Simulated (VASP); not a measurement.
# Si, density of states: which settings are enough?

Si, Fd-3m (no. 227), 2 atoms in the cell. RPBE; PAW potentials Si (PBE set). VASP 6.6.1.

Wanted: density of states by 0.5 eV bins within 8 %; centre of the states within 12 eV below the valence top within 0.03 eV.

What the run is for: density of states; Accuracy asked: standard; k mesh of the density: 7 × 7 × 7.

POSCAR:
```
Si
1.0
    0.0000000000      2.7218511865      2.7218511865
    2.7218511865      0.0000000000      2.7218511865
    2.7218511865      2.7218511865      0.0000000000
Si
2
Direct
    0.5000000000      0.5000000000      0.5000000000
    0.7500000000      0.7500000000      0.7500000000
```

The series start from Plane-wave cutoff (eV): 280; k-point mesh: 12 × 12 × 12; Energy points (NEDOS): 2001; Occupations for the DOS: ISMEAR=-5; Electronic threshold (eV): 1e-6; Precision mode (PREC): Accurate. Each series keeps the choices made before it, and each single choice may use up half of a tolerance. Times cover all steps of a run.

## Plane-wave cutoff (eV)

| Plane-wave cutoff (eV) | Density of states by 0.5 eV bins, largest deviation against the largest value | Centre of the states within 12 eV below the valence top (eV) | Time (s) |
|---|---|---|---|
| 200 | 2.5 % | -5.045 | 5.8 |
| 240 | 1.3 % | -5.036 | 6.5 |
| 280 | 0.94 % | -5.032 | 7.2 |
| 320 | 0.4 % | -5.026 | 7.4 |
| 390 | 0.098 % | -5.025 | 15 |
| 490 (reference) | 0 % | -5.025 | 15 |

## k-point mesh

| k-point mesh | Density of states by 0.5 eV bins, largest deviation against the largest value | Centre of the states within 12 eV below the valence top (eV) | Time (s) |
|---|---|---|---|
| 5 × 5 × 5 | 46 % | -5.028 | 3.7 |
| 6 × 6 × 6 | 30 % | -5.033 | 4.1 |
| 8 × 8 × 8 | 35 % | -5.036 | 4.6 |
| 10 × 10 × 10 | 12 % | -5.036 | 5.4 |
| 12 × 12 × 12 | 8.4 % | -5.036 | 6.5 |
| 14 × 14 × 14 | 8.9 % | -5.036 | 7.4 |
| 17 × 17 × 17 | 2.9 % | -5.035 | 10 |
| 20 × 20 × 20 (reference) | 0 % | -5.036 | 14 |

## Energy points (NEDOS)

| Energy points (NEDOS) | Density of states by 0.5 eV bins, largest deviation against the largest value | Centre of the states within 12 eV below the valence top (eV) | Time (s) |
|---|---|---|---|
| 301 | 0.88 % | -5.035 | 10 |
| 501 | 0.5 % | -5.038 | 10 |
| 1001 | 0.6 % | -5.035 | 10 |
| 2001 | 0.17 % | -5.035 | 10 |
| 4001 (reference) | 0 % | -5.036 | 10 |

## Occupations for the DOS

| Occupations for the DOS | Density of states by 0.5 eV bins, largest deviation against the largest value | Centre of the states within 12 eV below the valence top (eV) | Time (s) |
|---|---|---|---|
| ISMEAR=-5 | 0 % | -5.035 | 10 |
| ISMEAR=-4 | 0 % | -5.035 | 10 |
| ISMEAR=0 SIGMA=0.05 | 8.4 % | -5.004 | 10 |
| ISMEAR=0 SIGMA=0.1 | 8.8 % | -5.004 | 10 |
| ISMEAR=-15 SIGMA=0.025 | 0 % | -5.035 | 11 |

## Electronic threshold (eV)

| Electronic threshold (eV) | Density of states by 0.5 eV bins, largest deviation against the largest value | Centre of the states within 12 eV below the valence top (eV) | Time (s) |
|---|---|---|---|
| 0.001 | 0.49 % | -5.037 | 9.2 |
| 0.0001 | 0.53 % | -5.037 | 9.5 |
| 1e-5 | 0 % | -5.035 | 9.8 |
| 1e-6 (reference) | 0 % | -5.035 | 10 |

## Precision mode (PREC)

| Precision mode (PREC) | Density of states by 0.5 eV bins, largest deviation against the largest value | Centre of the states within 12 eV below the valence top (eV) | Time (s) |
|---|---|---|---|
| Normal | 0.011 % | -5.037 | 4.7 |
| Accurate (reference) | 0 % | -5.037 | 9.2 |

## Question

The rows run from the loosest to the tightest (no order: occupations for the DOS). For each series: choose the loosest value from which every tighter one stays within half of the tolerance; where there is no order, keep the first row unless others stay within half of the tolerance and take at least 30 % less time, and then take the fastest.

## Answer

- Plane-wave cutoff (eV): 240
- k-point mesh: 17 × 17 × 17
- Energy points (NEDOS): 301
- Occupations for the DOS: ISMEAR=-5
- Electronic threshold (eV): 0.001
- Precision mode (PREC): Normal

## All choices together

| Input | Density of states by 0.5 eV bins, largest deviation against the largest value | Centre of the states within 12 eV below the valence top (eV) | Time (s) |
|---|---|---|---|
| defaults for smearing, thresholds and mesh (naive) | 88 % | -5.039 | 3.8 |
| chosen settings | 3.1 % | -5.037 | 4.7 |
| reference settings throughout | 0 % | -5.025 | 35 |

The tolerance is met.

## The input

INCAR.step1:
```
SYSTEM = Si
GGA      = RP             ! functional
ISMEAR   = 0              ! smearing method
SIGMA    = 0.03           ! smearing width, eV
LWAVE    = .FALSE.        ! write WAVECAR
LCHARG   = .TRUE.         ! write CHGCAR
NBANDS   = 20             ! bands
PREC     = Normal         ! precision mode
LASPH    = .TRUE.         ! aspherical terms in the spheres
LREAL    = .FALSE.        ! projectors in reciprocal space
ALGO     = Normal         ! electronic algorithm
EDIFF    = 0.001          ! SCF threshold, eV
NELM     = 120            ! most SCF steps
GGA_COMPAT= .FALSE.      
ENCUT    = 240            ! plane-wave cutoff, eV
EFERMI   = MIDGAP        
```

INCAR.step2, as INCAR.step1 but for:
```
- ISMEAR = 0
- SIGMA = 0.03
- LCHARG = .TRUE.
+ ISMEAR = -5
+ LCHARG = .FALSE.
+ NEDOS = 301
+ LORBIT = 11
+ EMIN = -7.8384
+ EMAX = 14.1616
+ ICHARG = 11
```

KPOINTS.step1:
```
k-points
0
Gamma
  7 7 7
```

KPOINTS.step2:
```
Automatic mesh
0
Gamma
  17 17 17
  0 0 0
```

Commands (each step's output is kept before the next begins):
```
cat potpaw_PBE.64/Si/POTCAR > POTCAR
cp INCAR.step1 INCAR
cp KPOINTS.step1 KPOINTS
mpirun -np 1 vasp_std > vasp.out
cp INCAR.step2 INCAR
cp KPOINTS.step2 KPOINTS
mpirun -np 1 vasp_std > vasp.out
```

The chosen input took VASP 6.6.1 4.7 s on 1 core (Intel Xeon 6975P-C (Granite Rapids)), a shared host.

## An input that fails: broad smearing on a coarse energy grid, with further changes

It runs to its end, but against the unchanged starting input it is off by 20 % in the density of states by 0.5 eV bins, 0.024 eV in the centre of the states within 12 eV below the valence top.

Changes against the starting input:
```
(step 2)
- ISMEAR = -5
- NELM = 120
- NEDOS = 2001
+ ISMEAR = 0
+ NELM = 57
+ NEDOS = 301
+ SIGMA = 0.5
```
